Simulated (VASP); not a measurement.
# A few sheets of TaSeS: what the settings do to the level below the vacuum

How far does the level below the vacuum of a few sheets of TaSeS depend on the numerical settings, and how far on the functional?

Program: VASP 6.6.1. Level of theory: PBEsol; plane waves and PAW (S, Ta, Se), in the first sound run; inputs show where later runs differ. Results are calculated unless marked as measured.

### 1. The starting structure

The cell holds 6 atoms: 2 S, 2 Ta and 2 Se. Its edges and angles: a = 3.433 Å, b = 3.433 Å, c = 24.610 Å, α = 90.0°, β = 90.0°, γ = 120.0°. It derives from TaSeS. A few sheets cut from a layered arrangement of the crystal. Vacuum lies along c.

As a file:

```cif
data_structure
_symmetry_space_group_name_H-M 'P 1'
_symmetry_Int_Tables_number 1
_cell_length_a 3.4333
_cell_length_b 3.4333
_cell_length_c 24.6101
_cell_angle_alpha 90.000
_cell_angle_beta 90.000
_cell_angle_gamma 120.000
_cell_volume 251.23
loop_
_atom_site_label
_atom_site_type_symbol
_atom_site_fract_x
_atom_site_fract_y
_atom_site_fract_z
_atom_site_occupancy
S1 S 0.33333 0.66667 0.69525 1
S2 S 0.33333 0.66667 0.43519 1
Ta3 Ta 0.00000 0.00000 0.63416 1
Ta4 Ta 0.00000 0.00000 0.37411 1
Se5 Se 0.66667 0.33333 0.56481 1
Se6 Se 0.66667 0.33333 0.30475 1
```

### 2. The base run

The base run sets the number that all others are held against.

File INCAR:

```
SYSTEM = TaSeS
PREC = Normal
ENCUT = 350
EDIFF = 1E-06
NELM = 120
ISMEAR = 0
SIGMA = 0.05
LREAL = .FALSE.
ALGO = Normal
GGA = PS
NBANDS = 23
LORBIT = 11
LWAVE = .FALSE.
LCHARG = .FALSE.
KPAR = 4
IDIPOL = 3
LDIPOL = .TRUE.
DIPOL = 0.5 0.5 0.501
LVHAR = .TRUE.
LVACPOTAV = .TRUE.
NEDOS = 1500
```

File POSCAR:

```
TaSeS
1.0
    3.4333277680      0.0000000000      0.0000000000
   -1.7166638840      2.9733490670      0.0000000000
    0.0000000000      0.0000000000     24.6100817206
S Ta Se
2 2 2
Direct
    0.3333333330      0.6666666670      0.6952468470
    0.3333333330      0.6666666670      0.4351928550
    0.0000000000      0.0000000000      0.6341606840
    0.0000000000      0.0000000000      0.3741066920
    0.6666666670      0.3333333330      0.5648071450
    0.6666666670      0.3333333330      0.3047531530
```

File KPOINTS:

```
Automatic mesh
0
Gamma
9 9 1
0 0 0
```

Potentials, in the order of the species: S, Ta and Se (PBE family, release 64).

Run with:

```
$ mpirun -np 4 vasp_std
```

Log:

```text
[banner, memory and clock lines left out]
running    4 mpi-ranks, on    1 nodes
 distrk:  each k-point on    1 cores,    4 groups
 distr:  one band on    1 cores,    1 groups

 POSCAR found type information on POSCAR S TaSe
 POSCAR found :  3 types and       6 ions
|                                                                             |
|               ----> ADVICE to this user running VASP <----                  |
|                                                                             |
|     You enforced a specific xc type in the INCAR file but a different       |
|     [... a line on the potential file left out ...]
|     I HOPE YOU KNOW WHAT YOU ARE DOING!                                     |
|                                                                             |

 LDA part: xc-table for (Slater+PW92), standard interpolation
 POSCAR, INCAR and KPOINTS ok, starting setup
 FFT: planning ... GRIDC
 FFT: planning ... GRID_SOFT
 FFT: planning ... GRID
 WAVECAR not read
 entering main loop
       N       E                     dE             d eps       ncg     rms          rms(c)
DAV:   1     0.186572457976E+03    0.18657E+03   -0.10316E+04   552   0.848E+02
DAV:   2    -0.278736930319E+02   -0.21445E+03   -0.20871E+03   852   0.189E+02
DAV:   3    -0.494674849716E+02   -0.21594E+02   -0.21315E+02   699   0.692E+01
DAV:   4    -0.500597214257E+02   -0.59224E+00   -0.58967E+00   746   0.130E+01
DAV:   5    -0.500792176589E+02   -0.19496E-01   -0.19487E-01   765   0.230E+00    0.238E+01
DAV:   6    -0.475595733557E+02    0.25196E+01   -0.95929E+00   650   0.125E+01    0.122E+01
DAV:   7    -0.474767190764E+02    0.82854E-01   -0.39920E+00   752   0.864E+00    0.372E+00
DAV:   8    -0.521942136451E+02   -0.47175E+01   -0.48823E+01   880   0.181E+01    0.786E+00
DAV:   9    -0.471619909373E+02    0.50322E+01   -0.16495E+01   914   0.132E+01    0.131E+00
DAV:  10    -0.471552401435E+02    0.67508E-02   -0.77975E-01   739   0.362E+00    0.681E-01
DAV:  11    -0.471535405012E+02    0.16996E-02   -0.65269E-02   739   0.125E+00    0.332E-01
DAV:  12    -0.471526721818E+02    0.86832E-03   -0.10347E-02   826   0.475E-01    0.208E-01
DAV:  13    -0.471521658966E+02    0.50629E-03   -0.17987E-03   720   0.218E-01    0.846E-02
DAV:  14    -0.471520489869E+02    0.11691E-03   -0.82387E-04   786   0.151E-01    0.596E-02
DAV:  15    -0.471520320907E+02    0.16896E-04   -0.42645E-04   720   0.831E-02    0.489E-02
DAV:  16    -0.471520087690E+02    0.23322E-04   -0.14512E-04   746   0.523E-02    0.242E-02
DAV:  17    -0.471520564487E+02   -0.47680E-04   -0.13004E-04   728   0.469E-02    0.189E-02
DAV:  18    -0.471521006208E+02   -0.44172E-04   -0.21459E-05   747   0.227E-02    0.118E-02
DAV:  19    -0.471521409581E+02   -0.40337E-04   -0.11163E-05   720   0.145E-02    0.102E-02
DAV:  20    -0.471521707692E+02   -0.29811E-04   -0.13658E-05   699   0.134E-02    0.753E-03
DAV:  21    -0.471522057508E+02   -0.34982E-04   -0.80863E-06   744   0.139E-02    0.390E-03
DAV:  22    -0.471522067866E+02   -0.10358E-05   -0.56003E-06   665   0.845E-03    0.341E-03
DAV:  23    -0.471522222842E+02   -0.15498E-04   -0.13083E-06   560   0.443E-03    0.195E-03
DAV:  24    -0.471522473369E+02   -0.25053E-04   -0.14299E-06   560   0.543E-03    0.251E-03
DAV:  25    -0.471522547204E+02   -0.73835E-05   -0.32922E-07   528   0.308E-03    0.205E-03
DAV:  26    -0.471522620535E+02   -0.73332E-05   -0.48917E-07   544   0.264E-03    0.927E-04
DAV:  27    -0.471522658838E+02   -0.38302E-05   -0.14668E-07   528   0.148E-03    0.690E-04
DAV:  28    -0.471522680816E+02   -0.21978E-05   -0.11707E-07   536   0.106E-03    0.438E-04
DAV:  29    -0.471522685345E+02   -0.45294E-06   -0.31208E-08   528   0.615E-04
|                                                                             |
|           W    W    AA    RRRRR   N    N  II  N    N   GGGG   !!!           |
|           W    W   A  A   R    R  NN   N  II  NN   N  G    G  !!!           |
|           W    W  A    A  R    R  N N  N  II  N N  N  G       !!!           |
|           W WW W  AAAAAA  RRRRR   N  N N  II  N  N N  G  GGG   !            |
|           WW  WW  A    A  R   R   N   NN  II  N   NN  G    G                |
|           W    W  A    A  R    R  N    N  II  N    N   GGGG   !!!           |
|                                                                             |
|     Did not find any points to average over, which means that no vacuum     |
|     field-free region was found. Please increase the size of  your cell     |
|     in the dimension of the dipole correction to obtain accurate            |
|     workfunction values.                                                    |
|                                                                             |

   1 F= -.47152269E+02 E0= -.47150104E+02  d E =-.432839E-02
```

It took 13 s on 4 MPI ranks of Intel Xeon Platinum 8259CL at 2.50GHz (Skylake/Cascade Lake), shared host; peak memory 0.77 GiB.

The logs omit lines about the potential files and the build; timing stands in the text.

OUTCAR, selected parts (step 2):

```text
ion  position               nearest neighbor table
   1  0.333  0.667  0.695-   3 2.49   3 2.49   3 2.49
   2  0.333  0.667  0.435-   4 2.49   4 2.49   4 2.49
   3  0.000  0.000  0.634-   1 2.49   1 2.49   1 2.49   5 2.62   5 2.62   5 2.62
   4  0.000  0.000  0.374-   2 2.49   2 2.49   2 2.49   6 2.62   6 2.62   6 2.62
   5  0.667  0.333  0.565-   3 2.62   3 2.62   3 2.62
   6  0.667  0.333  0.305-   4 2.62   4 2.62   4 2.62

  LATTYP: Found a hexagonal cell.
 ALAT       =     3.4333277680
 C/A-ratio  =     7.1679965863

 Subroutine GETGRP returns: Found  6 space group operations
 (whereof  6 operations were pure point group operations)

The static configuration has the point symmetry C_3v.

 Found     12 irreducible k-points:

   k-points           NKPTS =     12   k-points in BZ     NKDIM =     12   number of bands    NBANDS=     23

   dimension x,y,z NGX =    16 NGY =   16 NGZ =  120
   dimension x,y,z NGXF=    32 NGYF=   32 NGZF=  240

   ENCUT  =  350.0 eV  25.72 Ry    5.07 a.u.   5.24  5.24 37.54*2*pi/ulx,y,z

   NELECT =      34.0000    total number of electrons

 k-points in reciprocal lattice and weights: Automatic mesh
   0.00000000  0.00000000  0.00000000       0.012
   0.11111111  0.00000000  0.00000000       0.074
   0.22222222  0.00000000  0.00000000       0.074
   0.33333333  0.00000000  0.00000000       0.074
   0.44444444  0.00000000  0.00000000       0.074
   0.11111111  0.11111111  0.00000000       0.074
   0.22222222  0.11111111  0.00000000       0.148
   0.33333333  0.11111111  0.00000000       0.148
   0.44444444  0.11111111  0.00000000       0.074
   0.22222222  0.22222222  0.00000000       0.074
   0.33333333  0.22222222  0.00000000       0.148
   0.33333333  0.33333333  0.00000000       0.025

 dipolmoment           0.000000      0.000000      0.020041 electrons x Angstroem

 average (electrostatic) potential at core
       1 -91.8436       2 -91.9087       3 -42.3524       4 -42.3391       5 -58.3223
       6 -58.2932

 E-fermi :  -0.0975

 k-point     1 :       0.0000    0.0000    0.0000
  band No.  band energies     occupation
    ...
     12      -2.0707      2.00000
     13      -0.2976      2.00000
     14      -0.2976      2.00000
     15      -0.2456      1.99997
     16      -0.2456      1.99997
     17       0.1194      0.00000
     18       0.1194      0.00000
     19       0.1267      0.00000
     20       0.1276      0.00000
     21       0.1276      0.00000
    ...

 k-point     2 :       0.1111    0.0000    0.0000
  band No.  band energies     occupation
    ...
     12      -1.8660      2.00000
     13      -1.6364      2.00000
     14      -1.5718      2.00000
     15      -0.9877      2.00000
     16      -0.9391      2.00000
     17       0.0053      0.00364
     18       0.1262      0.00000
     19       0.7367      0.00000
     20       0.8258      0.00000
     21       0.8425      0.00000
    ...

 k-point     3 :       0.2222    0.0000    0.0000
  band No.  band energies     occupation
    ...
     14      -1.7757      2.00000
     15      -1.5492      2.00000
     16      -1.4938      2.00000
     17      -0.4351      2.00000
     18      -0.3289      2.00000
     19       1.1634      0.00000
     20       1.4373      0.00000
     21       1.4807      0.00000
     22       1.5761      0.00000
     23       3.0777      0.00000

  Total       -3.8653355     -3.8653355     -3.5246280      0.0000000      0.0000000     -0.0000000
  in kB      -24.6503763    -24.6503763    -22.4775852      0.0000000      0.0000000     -0.0000000
  external PRESSURE =     -23.9261126 kB  Pullay stress =       0.0000000 kB

  energy-cutoff  :      350.00
  volume of cell :      251.23
      direct lattice vectors                 reciprocal lattice vectors
     3.433327768  0.000000000  0.000000000     0.291262608  0.168160545  0.000000000
    -1.716663884  2.973349067  0.000000000     0.000000000  0.336321090  0.000000000
     0.000000000  0.000000000 24.610081721     0.000000000  0.000000000  0.040633754

 POSITION                                       TOTAL-FORCE (eV/Angst)
 -----------------------------------------------------------------------------------
     -0.00000      1.98223     17.11008         0.000000      0.000000     -0.532959
     -0.00000      1.98223     10.71013        -0.000000     -0.000000     -0.471000
      0.00000      0.00000     15.60675         0.000000      0.000000      0.041887
      0.00000      0.00000      9.20680         0.000000      0.000000      0.052609
      1.71666      0.99112     13.89995        -0.000000      0.000000      0.432344
      1.71666      0.99112      7.50000         0.000000      0.000000      0.477120
 -----------------------------------------------------------------------------------
    total drift:                               -0.000007     -0.000029      0.000002

  FREE ENERGIE OF THE ION-ELECTRON SYSTEM (eV)
  ---------------------------------------------------
  free  energy   TOTEN  =       -47.1522685345 eV

  energy  without entropy=      -47.1479401447  energy(sigma->0) =      -47.15010434

 vacuum level on the upper side and lower side of the slab         5.093         4.738

 total charge
# of ion       s       p       d       tot
------------------------------------------
    1        1.346   2.346   0.000   3.692
    2        1.345   2.343   0.000   3.689
    3        0.550   0.760   3.204   4.514
    4        0.549   0.758   3.210   4.517
    5        1.477   2.333   0.052   3.862
    6        1.475   2.343   0.051   3.869
--------------------------------------------------
tot          6.743  10.883   6.517  24.144

[... 3 further parts left out ...]
```

The PAW data sets were made with PBE, which is usual practice but a small mismatch for other functionals. The data set Ta keeps the semicore shell frozen, which is cheaper and a little less accurate.

Numbers from this step:

| Quantity | Value |
| --- | --- |
| electronic cycles | 29 |
| electrons | 34 |
| free energy (TOTEN) | -47.15 eV |
| energy at zero smearing | -47.15 eV |
| Fermi energy | -0.0975 eV |
| labelled metallic, from the levels on this mesh | yes |
| dipole moment | 0, 0, 0.02004 e·Å |
| vacuum levels | 5.093, 4.738 eV |
| work functions of the upper and lower face | 5.191, 4.836 eV |
| highest filled level below the vacuum | 5.191 eV |

The planar average of the electrostatic potential oscillates, so the rows of the table below give means over windows of 1 Å about each position, cut where the curve ends. Its maxima inside the range that stand out by 2 % of the span (Å: eV): 8.4: -4.51, 9.9: -5.66, 12.2: 4.46, 14.8: -4.55, 16.3: -5.57. Its minima: 7.7: -9.24, 9.2: -8.18, 10.7: -12.2, 14.0: -9.25, 15.6: -8.17, 17.0: -12.2.

Zero at the Fermi level. Planar average of the electrostatic potential against height; means over each step:

| height (Å) | planar average of the electrostatic potential (eV) |
| --- | --- |
| 0 | 4.89 |
| 1 | 4.84 |
| 2 | 4.84 |
| 3 | 4.84 |
| 4 | 4.83 |
| 5 | 4.80 |
| 6 | 4.07 |
| 7 | -4.44 |
| 8 | -7.23 |
| 9 | -7.14 |
| 10 | -7.50 |
| 11 | -7.33 |
| 12 | 3.84 |
| 13 | 0.315 |
| 14 | -8.49 |
| 15 | -6.06 |
| 16 | -6.96 |
| 17 | -10.1 |
| 18 | 1.28 |
| 19 | 5.04 |
| 20 | 5.18 |
| 21 | 5.19 |
| 22 | 5.19 |
| 23 | 5.19 |
| 24 | 5.18 |

Density of states in the PAW spheres, an atom over height of the layer and energy from the Fermi level.

Values in states/eV, 22 rows by 6 columns, each cell a mean:
```
0.09 0.78 0.07 0.08 0.78 0.07
0.18 1.08 0.17 0.20 1.12 0.18
0.11 0.55 0.09 0.09 0.51 0.09
0.11 0.45 0.10 0.12 0.46 0.09
0.08 0.20 0.05 0.08 0.20 0.06
0.64 0.45 0.31 0.66 0.43 0.33
0.38 0.25 0.24 0.38 0.25 0.24
0.87 0.68 0.48 0.90 0.72 0.51
0.66 0.53 0.43 0.59 0.47 0.43
0.39 0.76 0.48 0.39 0.83 0.52
0.68 1.52 1.03 0.70 1.58 1.06
0.49 1.10 0.75 0.53 1.08 0.66
0.38 0.65 0.35 0.24 0.59 0.40
0.50 0.78 0.50 0.49 0.88 0.63
0.38 0.73 0.49 0.39 0.65 0.38
0.19 0.50 0.33 0.24 0.52 0.29
0.20 0.47 0.28 0.22 0.44 0.23
0.13 0.30 0.16 0.14 0.29 0.13
0.00 0.00 0.00 0.00 0.00 0.00
0.00 0.00 0.00 0.00 0.00 0.00
0.00 0.00 0.00 0.00 0.00 0.00
0.00 0.00 0.00 0.00 0.00 0.00
```
Columns: height of the layer (Å) from 7.5 to 17.1 (not evenly spaced); rows upwards: energy from the Fermi level (eV) from -7.9 to 0.5.

Force by atom:

| atom | x (eV/Å) | y (eV/Å) | z (eV/Å) | size |
| --- | --- | --- | --- | --- |
| S1 | 0.000 | 0.000 | -0.533 | 0.533 |
| S2 | 0.000 | 0.000 | -0.471 | 0.471 |
| Ta3 | 0.000 | 0.000 | 0.042 | 0.042 |
| Ta4 | 0.000 | 0.000 | 0.053 | 0.053 |
| Se5 | 0.000 | 0.000 | 0.432 | 0.432 |
| Se6 | 0.000 | 0.000 | 0.477 | 0.477 |

The highest filled level lies 5.19 eV below the vacuum at the upper face.

Only the dipole across the slab is computed (IDIPOL = 3); zeros along the plane are no results.

The map of layer states is cut here 0.5 eV above the Fermi level, so it leaves out the states above that.

VASP counts the dipole in electrons times Å, so a positive number points the physical dipole along −c.

(Part 1 of 5 ends here.)

[Lines on the potential files, build, host, timing and source positions are cut from VASP's logs without a mark.]

[Logs are printed without paths, hosts, clocks, repeated set-up lines and the standing remarks that a program may print on its own settings, such as how far it seeks lower states.]

[Hosts, paths, dates, database ids (printed as entryN), source tags and the programs' standing remarks are cut or masked in the printed files.]

[In band tables of VASP the shares of atoms and orbitals are scaled to a sum of 1 inside the atoms' spheres.]

[Runs that stopped without an error message from VASP are left out.]
